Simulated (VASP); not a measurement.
**Barium with rev-vdW-DF2: from relaxation to properties**

What structure does Barium take at this level, and what are its properties? The steps: full relaxation (rev-vdW-DF2), second relaxation, single point with fields (rev-vdW-DF2), bands along the symmetry lines (rev-vdW-DF2), total and projected DOS (rev-vdW-DF2) and independent-particle dielectric function (rev-vdW-DF2). Left out of this account: 1 further run (phonons: it ended without a result to show). The start is a cell from a database of measured crystal structures.

Method: rev-vdW-DF2; plane waves and PAW (Ba_sv), in VASP 6.6.1.

Most raw output is cut from this account.

## 1. Starting point

Before any relaxation, the start is as follows. Symmetry: Im-3m, No. 229, cubic system. Conventional cell: a = 5.025 Å, b = 5.025 Å, c = 5.025 Å, α = 90.00°, β = 90.00°, γ = 90.00°. Nearest to Ba lie 8 Ba at 4.35 Å.

## 2. Full relaxation (rev-vdW-DF2)

The start need not lie at this functional's minimum. ISIF = 3 frees volume, shape and positions, and EDIFFG sets the threshold on forces and stress at which the search stops. rev-vdW-DF2 revises the exchange of vdW-DF2 for solids. LUSE_VDW switches on a nonlocal correlation term for dispersion.

Input file INCAR:

```
SYSTEM = Ba
PREC = Accurate
ENCUT = 400
EDIFF = 1E-06
NELM = 100
ISMEAR = 1
SIGMA = 0.2
LREAL = .FALSE.
ALGO = Normal
GGA = MK
AGGAC = 0
LUSE_VDW = .TRUE.
PARAM1 = 0.1234
PARAM2 = 0.711357
ZAB_VDW = -1.8867
LASPH = .TRUE.
NBANDS = 11
LORBIT = 11
LWAVE = .FALSE.
LCHARG = .FALSE.
KPAR = 2
IBRION = 2
NSW = 60
ISIF = 3
EDIFFG = -0.01
```

Input file POSCAR:

```
Ba
1.0
   -2.5125000000      2.5125000000      2.5125000000
    2.5125000000     -2.5125000000      2.5125000000
    2.5125000000      2.5125000000     -2.5125000000
Ba
1
Direct
    0.0000000000      0.0000000000      0.0000000000
```

Input file KPOINTS:

```
Automatic mesh
0
Gamma
6 6 6
0 0 0
```

Potentials, in the order of the species: Ba_sv (PBE family, release 64).

Run with:

```bash
$ mpirun -np 2 vasp_std
```

The job ended after 63 s (2 MPI ranks of Intel Xeon Platinum 8375C at 2.90GHz (Ice Lake), shared host; peak memory 0.61 GiB).

The k-mesh is coarse for a metal. Harder data sets than Ba_sv exist (the GW ones), and pressures, volumes and forces can shift noticeably with them. The PAW data sets were made with PBE, which is usual practice but a small mismatch for other functionals. The run keeps the 48 symmetry operations of its start, so it cannot find a distortion of lower symmetry.

Step by step:

| step | energy less that of the first step (eV) | largest force (eV/Å) | pressure (GPa) | volume (Å³) |
| --- | --- | --- | --- | --- |
| 1 | 0.0000 | 0.0000 | -0.48 | 63.44 |
| 2 | -0.0040 | 0.0000 | -0.24 | 61.70 |
| 3 | -0.0053 | 0.0000 | -0.03 | 60.25 |

| conventional cell, symmetrised | before | after | change |
| --- | --- | --- | --- |
| a (Å) | 5.025 | 4.939 | -1.7 % |
| b (Å) | 5.025 | 4.939 | -1.7 % |
| c (Å) | 5.025 | 4.939 | -1.7 % |
| volume (Å³/atom) | 63.44 | 60.25 | -5.0 % |

The relaxed structure:

```cif
data_structure
_symmetry_space_group_name_H-M 'P 1'
_symmetry_Int_Tables_number 1
_cell_length_a 4.2776
_cell_length_b 4.2776
_cell_length_c 4.2776
_cell_angle_alpha 109.471
_cell_angle_beta 109.471
_cell_angle_gamma 109.471
_cell_volume 60.25
loop_
_atom_site_label
_atom_site_type_symbol
_atom_site_fract_x
_atom_site_fract_y
_atom_site_fract_z
_atom_site_occupancy
Ba1 Ba 0.00000 0.00000 0.00000 1
```

This step gave:

| Item | Value |
| --- | --- |
| electrons | 10 |
| bands | 11 |
| irreducible k-points | 16 |
| symmetry operations | 48 |
| free energy (TOTEN) | 0.009296 eV |
| energy at zero smearing | 0.01158 eV |
| Fermi energy | 1.752 eV |
| pressure | -0.02587 GPa |
| metallic | yes |
| SCF cycles over all ionic steps | 24 |

It ends with forces that vanish by symmetry and a pressure of -0.03 GPa. The volume lies -5.0 % from that of the database's start, which holds the thermal and zero-point expansion of its experiment.

## 3. Second relaxation

A relaxation keeps the plane waves of the cell it began with, so it is repeated from the new cell, on a basis made for it.

INCAR is that of step 2.

Input file POSCAR:

```
Ba
1.0
   -2.4696909695      2.4696909695      2.4696909695
    2.4696909695     -2.4696909695      2.4696909695
    2.4696909695      2.4696909695     -2.4696909695
Ba
1
Direct
    0.0000000000      0.0000000000      0.0000000000
```

KPOINTS is that of step 2.

Run with:

```bash
$ mpirun -np 2 vasp_std
```

Wall time 21 s (2 MPI ranks); peak memory 0.6 GiB.

Little changed from the start: no atom moved by 0.005 Å and no cell edge by 0.1 %.

Numbers from this step:

```
free energy (TOTEN)             : 0.009432 eV
energy at zero smearing         : 0.01172 eV
pressure                        : -0.02381 GPa
SCF cycles over all ionic steps : 10
```

It ends with forces that vanish by symmetry and a pressure of -0.02 GPa. The volume moved by under 0.01 %: the run met its threshold at the first step.

## 4. Single point with fields (rev-vdW-DF2)

The relaxed cell gets a fresh self-consistent run, on a basis set for its own volume, to fix the density and to check the remaining stress.

INCAR: that of step 3 with these lines changed.

```diff
@@ -19,7 +19,5 @@
 LWAVE = .FALSE.
-LCHARG = .FALSE.
-KPAR = 2
-IBRION = 2
-NSW = 60
-ISIF = 3
-EDIFFG = -0.01
+LCHARG = .TRUE.
+ISIF = 2
+LELF = .TRUE.
+LVHAR = .TRUE.
```

POSCAR is that of step 3.

KPOINTS is that of step 3.

Run with:

```bash
$ mpirun -np 2 vasp_std
```

Wall time 13 s (2 MPI ranks); peak memory 0.47 GiB.

Numbers from this step:

* SCF cycles: 10
* bands: 12
* pressure: -0.02386 GPa

Valence electrons inside each PAW sphere by angular momentum. Sphere charges, by row:

| atom | s (e) | p (e) | d (e) | tot (e) |
| --- | --- | --- | --- | --- |
| Ba1 | 2.072 | 5.535 | 0.291 | 7.898 |

Valence density in the ac plane of the conventional cell at fractional y = 0.000, with atoms of Ba within 0.2 Å of it. It is the smooth field of the valence electrons, not physical close to the nuclei.

Values in e/Å³, 14 rows by 14 columns, each cell a mean:
```
0.8 1.3 1.1 0.4 0.1 0.1 0.0 0.0 0.0 0.1 0.2 0.8 1.3 1.0
1.3 1.2 0.7 0.3 0.1 0.0 0.0 0.0 0.0 0.1 0.2 0.5 1.0 1.3
0.8 0.6 0.3 0.1 0.1 0.0 0.0 0.0 0.0 0.0 0.1 0.2 0.5 0.8
0.3 0.2 0.1 0.1 0.0 0.0 0.0 0.0 0.0 0.0 0.1 0.1 0.2 0.2
0.1 0.1 0.1 0.0 0.0 0.0 0.0 0.0 0.0 0.0 0.0 0.0 0.1 0.1
0.0 0.0 0.0 0.0 0.0 0.0 0.0 0.0 0.0 0.0 0.0 0.0 0.0 0.0
0.0 0.0 0.0 0.0 0.0 0.0 0.0 0.0 0.0 0.0 0.0 0.0 0.0 0.0
0.0 0.0 0.0 0.0 0.0 0.0 0.0 0.0 0.0 0.0 0.0 0.0 0.0 0.0
0.1 0.1 0.0 0.0 0.0 0.0 0.0 0.0 0.0 0.0 0.0 0.0 0.0 0.1
0.1 0.1 0.1 0.0 0.0 0.0 0.0 0.0 0.0 0.0 0.0 0.1 0.1 0.1
0.5 0.3 0.2 0.1 0.0 0.0 0.0 0.0 0.0 0.0 0.1 0.1 0.3 0.4
1.1 0.9 0.5 0.2 0.1 0.0 0.0 0.0 0.0 0.1 0.1 0.3 0.7 1.1
1.2 1.3 0.9 0.3 0.1 0.1 0.0 0.0 0.0 0.1 0.2 0.6 1.2 1.3
0.5 1.2 1.1 0.5 0.1 0.1 0.0 0.0 0.0 0.1 0.3 0.8 1.3 0.8
```
Columns run along a (4.9 Å), rows up along c (4.9 Å), edges of the conventional cell, whose origin can differ from the input's. Atoms in or near the plane, at fractional coordinates: Ba at (0.00, 0.00).

ELF in the ac plane of the conventional cell at fractional y = 0.000, with atoms of Ba within 0.2 Å of it. It is the smooth field of the valence electrons, not physical close to the nuclei.

Values, 14 rows by 14 columns, each cell a mean:
```
0.68 0.81 0.85 0.65 0.26 0.18 0.38 0.45 0.26 0.17 0.46 0.81 0.85 0.75
0.85 0.86 0.79 0.49 0.18 0.19 0.40 0.47 0.28 0.14 0.30 0.68 0.85 0.85
0.82 0.75 0.55 0.25 0.13 0.24 0.44 0.49 0.34 0.15 0.15 0.39 0.68 0.81
0.49 0.39 0.22 0.12 0.17 0.33 0.47 0.51 0.41 0.23 0.12 0.15 0.30 0.46
0.18 0.16 0.15 0.19 0.30 0.42 0.49 0.50 0.46 0.36 0.23 0.15 0.14 0.17
0.25 0.27 0.31 0.37 0.44 0.48 0.48 0.49 0.48 0.46 0.41 0.34 0.28 0.26
0.45 0.46 0.48 0.50 0.50 0.49 0.48 0.48 0.49 0.50 0.51 0.49 0.47 0.45
0.37 0.39 0.42 0.46 0.48 0.49 0.48 0.48 0.48 0.49 0.47 0.44 0.40 0.38
0.18 0.18 0.21 0.28 0.38 0.46 0.49 0.49 0.48 0.42 0.33 0.24 0.19 0.18
0.28 0.21 0.14 0.13 0.23 0.38 0.48 0.50 0.44 0.30 0.17 0.13 0.18 0.26
0.69 0.58 0.35 0.15 0.13 0.28 0.46 0.50 0.37 0.19 0.12 0.25 0.49 0.65
0.86 0.84 0.69 0.35 0.14 0.21 0.42 0.48 0.31 0.15 0.22 0.55 0.79 0.85
0.79 0.85 0.84 0.58 0.21 0.18 0.39 0.46 0.27 0.16 0.39 0.75 0.86 0.81
0.60 0.79 0.86 0.69 0.28 0.18 0.37 0.45 0.25 0.18 0.49 0.82 0.85 0.68
```
Columns run along a (4.9 Å), rows up along c (4.9 Å), edges of the conventional cell, whose origin can differ from the input's. Atoms in or near the plane, at fractional coordinates: Ba at (0.00, 0.00).

Electrostatic potential energy in the ac plane of the conventional cell at fractional y = 0.000, with atoms of Ba within 0.2 Å of it. With pseudopotentials it is smooth inside the atoms' cores, unlike the true potential.

Ten even steps from '0' (-26 eV) to '9' (3 eV), each cell a mean:
```
00358999987410
12468999997531
45679999998754
67889999999877
88999999999998
99999999999999
99999999999999
99999999999999
99999999999999
88899999999988
56789999998765
33578999998643
01368999987520
00358999986410
```
Columns run along a (4.9 Å; values clipped at the 3rd and 97th percentile), rows up along c (4.9 Å), edges of the conventional cell, whose origin can differ from the input's. Atoms in or near the plane, at fractional coordinates: Ba at (0.00, 0.00).

In this run the pressure is -0.02 GPa, small enough to go on.

## 5. Bands along the symmetry lines (rev-vdW-DF2)

Levels along the symmetry lines show where the bands peak and cross; KPOINTS_OPT computes them in the converged potential.

INCAR: that of step 4 with these lines changed.

```diff
@@ -16,8 +16,6 @@
 LASPH = .TRUE.
-NBANDS = 11
+NBANDS = 16
 LORBIT = 11
 LWAVE = .FALSE.
-LCHARG = .TRUE.
-ISIF = 2
-LELF = .TRUE.
-LVHAR = .TRUE.
+LCHARG = .FALSE.
+KPAR = 2
```

POSCAR is that of step 4.

KPOINTS is that of step 4.

Input file KPOINTS_OPT:

```
Line mode
16
Line-mode
Reciprocal
  0.00000000   0.00000000   0.00000000 GAMMA
  0.50000000  -0.50000000   0.50000000 H

  0.50000000  -0.50000000   0.50000000 H
  0.00000000   0.00000000   0.50000000 N

  0.00000000   0.00000000   0.50000000 N
  0.00000000   0.00000000   0.00000000 GAMMA

  0.00000000   0.00000000   0.00000000 GAMMA
  0.25000000   0.25000000   0.25000000 P

  0.25000000   0.25000000   0.25000000 P
  0.50000000  -0.50000000   0.50000000 H

  0.25000000   0.25000000   0.25000000 P
  0.00000000   0.00000000   0.50000000 N
```

Run with:

```bash
$ mpirun -np 2 vasp_std
```

The job ended after 32 s (2 MPI ranks; peak memory 0.61 GiB).

This step gave:

```
bands    : 16
pressure : -0.02586 GPa
```

The electronic bands at the labelled points (eV, zero at the Fermi level; # counts the bands kept):

| point | #1 | #2 | #3 | #4 | #5 |
| --- | --- | --- | --- | --- | --- |
| Γ | -2.80 | 1.84 | 1.84 | 1.84 | 3.29 |
| 0.53 of the way | -0.71 | 0.53 | 1.99 | 1.99 | 3.15 |
| H | -0.65 | -0.65 | 4.58 | 4.58 | 4.58 |
| 0.47 of the way | -0.28 | 0.06 | 2.00 | 2.01 | 4.62 |
| N | -0.95 | 0.65 | 1.39 | 3.28 | 3.88 |
| 0.47 of the way | -1.64 | 1.09 | 1.10 | 3.08 | 3.21 |
| Γ | -2.80 | 1.84 | 1.84 | 1.84 | 3.29 |
| 0.47 of the way | -1.43 | 0.90 | 0.90 | 3.33 | 3.33 |
| P | 0.54 | 0.54 | 0.54 | 3.98 | 3.98 |
| 0.47 of the way | 0.33 | 0.33 | 0.36 | 3.46 | 3.46 |
| H | -0.65 | -0.65 | 4.58 | 4.58 | 4.58 |
| jump to P | 0.54 | 0.54 | 0.54 | 3.98 | 3.98 |
| 0.47 of the way | -0.26 | 0.50 | 0.97 | 3.60 | 3.94 |
| N | -0.95 | 0.65 | 1.39 | 3.28 | 3.88 |

There is no gap at this level.

Of the bands kept, 2 cross the Fermi level on this path.

## 6. Total and projected DOS (rev-vdW-DF2)

A density of states needs more k-points than a total energy; ISMEAR = -5 takes tetrahedra, and LORBIT projects the states on the PAW spheres. The mesh is finer than in the run before.

INCAR: that of step 5 with these lines changed.

```diff
@@ -5,3 +5,3 @@
 NELM = 100
-ISMEAR = 1
+ISMEAR = -5
 SIGMA = 0.2
@@ -21 +21,2 @@
 KPAR = 2
+NEDOS = 2001
```

POSCAR is that of step 5.

Input file KPOINTS:

```
Automatic mesh
0
Gamma
9 9 9
0 0 0
```

Run with:

```bash
$ mpirun -np 2 vasp_std
```

Run time: 33 s. Hardware: 2 MPI ranks; peak memory 0.62 GiB; 63 s of CPU time.

With tetrahedra the forces and stress of a metal are not exact derivatives of the energy.

This step gave:

```yaml
scf_cycles: 12
irreducible_k_points: 35
free_energy_toten: -4.17e-6 eV
fermi_energy: 1.681 eV
pressure: -0.04625 GPa
dos_at_the_fermi_level: 1.153 states/eV/cell
```

The density of states has structure finer than the step of the table below, so its rows give means over 1 eV, whole bins alone (the curve runs from -12.0 to 7.12 eV). Peaks (eV: height): total -0.3: 2.38, 1.1: 3.89, 3.9: 5.58, 5.2: 1.32; Ba d 0.6: 1.21, 3.9: 3.20, 6.1: 0.724; Ba p -0.2: 0.0604, 0.6: 0.130, 1.1: 0.186, 4.0: 0.0641; Ba s -0.8: 0.0908, 3.9: 0.0628, 5.3: 0.0743, 6.8: 0.128.

States under -12.0 eV and over 7.1 eV are left out. Density of states against energy, zero at the Fermi level; means over each step; values in states/eV/cell:

| energy (eV) | total | Ba d | Ba p | Ba s |
| --- | --- | --- | --- | --- |
| -4 | 0 | 0 | 0 | 0 |
| -3 | 0.00696 | 0 | 6.0e-5 | 8.6e-4 |
| -2 | 0.212 | 0.00303 | 0.00576 | 0.0236 |
| -1 | 0.857 | 0.0957 | 0.0259 | 0.0618 |
| 0 | 1.36 | 0.311 | 0.0369 | 0.0319 |
| 1 | 3.04 | 0.950 | 0.106 | 0.00630 |
| 2 | 0.810 | 0.337 | 0.0122 | 0.00606 |
| 3 | 1.87 | 0.914 | 0.0194 | 0.0125 |
| 4 | 2.55 | 1.36 | 0.0402 | 0.0314 |
| 5 | 1.08 | 0.500 | 0.0264 | 0.0529 |
| 6 | 1.01 | 0.419 | 0.0260 | 0.0640 |

The finer mesh and the other smearing move the Fermi level by -0.07 eV from the 6×6×6 run, one measure of the sampling error in the zero of the bands above.

## 7. Independent-particle dielectric function (rev-vdW-DF2)

LOPTICS sums transitions from filled to empty bands.

INCAR: that of step 6 with these lines changed.

```diff
@@ -5,3 +5,3 @@
 NELM = 100
-ISMEAR = -5
+ISMEAR = 1
 SIGMA = 0.2
@@ -16,3 +16,3 @@
 LASPH = .TRUE.
-NBANDS = 16
+NBANDS = 13
 LORBIT = 11
@@ -21,2 +21,4 @@
 KPAR = 2
-NEDOS = 2001
+LOPTICS = .TRUE.
+NEDOS = 1500
+CSHIFT = 0.1
```

POSCAR is that of step 6.

KPOINTS is that of step 6.

Run with:

```bash
$ mpirun -np 2 vasp_std
```

It took 28 s on 2 MPI ranks; peak memory 0.66 GiB.

These are independent-particle spectra without excitons or local fields, and fine structure depends on the mesh and on CSHIFT. The intraband (Drude) part is not in this spectrum.

Numbers from this step:

```yaml
scf_cycles: 10
bands: 13
free_energy_toten: 8.69e-4 eV
fermi_energy: 1.724 eV
pressure: -0.1136 GPa
```

The imaginary dielectric function, xx has structure finer than the step of the table below, so its rows give means over 1 eV, whole bins alone (the curve runs from 0 to 25.0 eV). Peaks (eV: height): 0.3: 41.1.

Table of imaginary dielectric function, xx by photon energy; means over each step:

| photon energy (eV) | imaginary dielectric function, xx |
| --- | --- |
| 1 | 22.7 |
| 2 | 10.9 |
| 3 | 3.73 |
| 4 | 2.27 |
| 5 | 1.51 |
| 6 | 0.798 |
| 7 | 0.407 |
| 8 | 0.244 |
| 9 | 0.168 |
| 10 | 0.0780 |
| 11 | 0.0452 |
| 12 | 0.0386 |
| 13 | 0.0768 |
| 14 | 1.15 |
| 15 | 3.00 |
| 16 | 1.31 |
| 17 | 2.27 |
| 18 | 2.12 |
| 19 | 0.833 |
| 20 | 0.756 |
| 21 | 0.673 |
| 22 | 0.384 |
| 23 | 0.223 |
| 24 | 0.0609 |

Real dielectric function, xx against photon energy:

photon energy (eV), real dielectric function, xx and a bar from the least value:
```
        0       75.0 ##############################
        1        3.6 ####
        2       -6.5 
        3       -3.2 #
        4       -0.4 ##
        5       -1.0 ##
        6        0.1 ##
        7        0.4 ###
        8        0.6 ###
        9        0.9 ###
       10        1.1 ###
       11        1.4 ###
       12        1.7 ###
       13        2.2 ###
       14        3.5 ####
       15        0.7 ###
       16        1.2 ###
       17        1.0 ###
       18       -1.2 ##
       19       -0.5 ##
       20        0.1 ##
       21        0.0 ##
       22        0.1 ##
       23        0.1 ##
       24        0.2 ##
```

## 8. Summary of results

```
relaxed volume                            : 60.25 Å³/atom
relaxed conventional cell a, b, c         : 4.939, 4.939, 4.939 Å
space group after relaxing, within 0.02 Å : Im-3m (No. 229)
band gap                                  : none, a metal
DOS at the Fermi level                    : 1.15 states/eV/cell
```

**Reading.** With rev-vdW-DF2, Barium relaxes to 60.25 Å³/atom in space group Im-3m (held by the symmetry of the run) and comes out as a metal. Against the listed cell the volume lies -5.0 %. Bands along the symmetry lines (rev-vdW-DF2): Of the bands kept, 2 cross the Fermi level on this path. The k-sampling is coarse for a metal, so the Fermi level, pressures and the shape of the cell carry errors. No search among competing phases was made. All values are for a static lattice at zero temperature.

[Lines on the potential files, build, host, timing and source positions are cut from VASP's logs without a mark.]

[Logs are printed without paths, hosts, clocks, repeated set-up lines and the standing remarks that a program may print on its own settings, such as how far it seeks lower states.]

[Hosts, paths, dates, database ids (printed as entryN), source tags and the programs' standing remarks are cut or masked in the printed files.]

[A measured line is paired with the nearest computed mode of its activity, which favours agreement.]

[In band tables of VASP the shares of atoms and orbitals are scaled to a sum of 1 inside the atoms' spheres.]
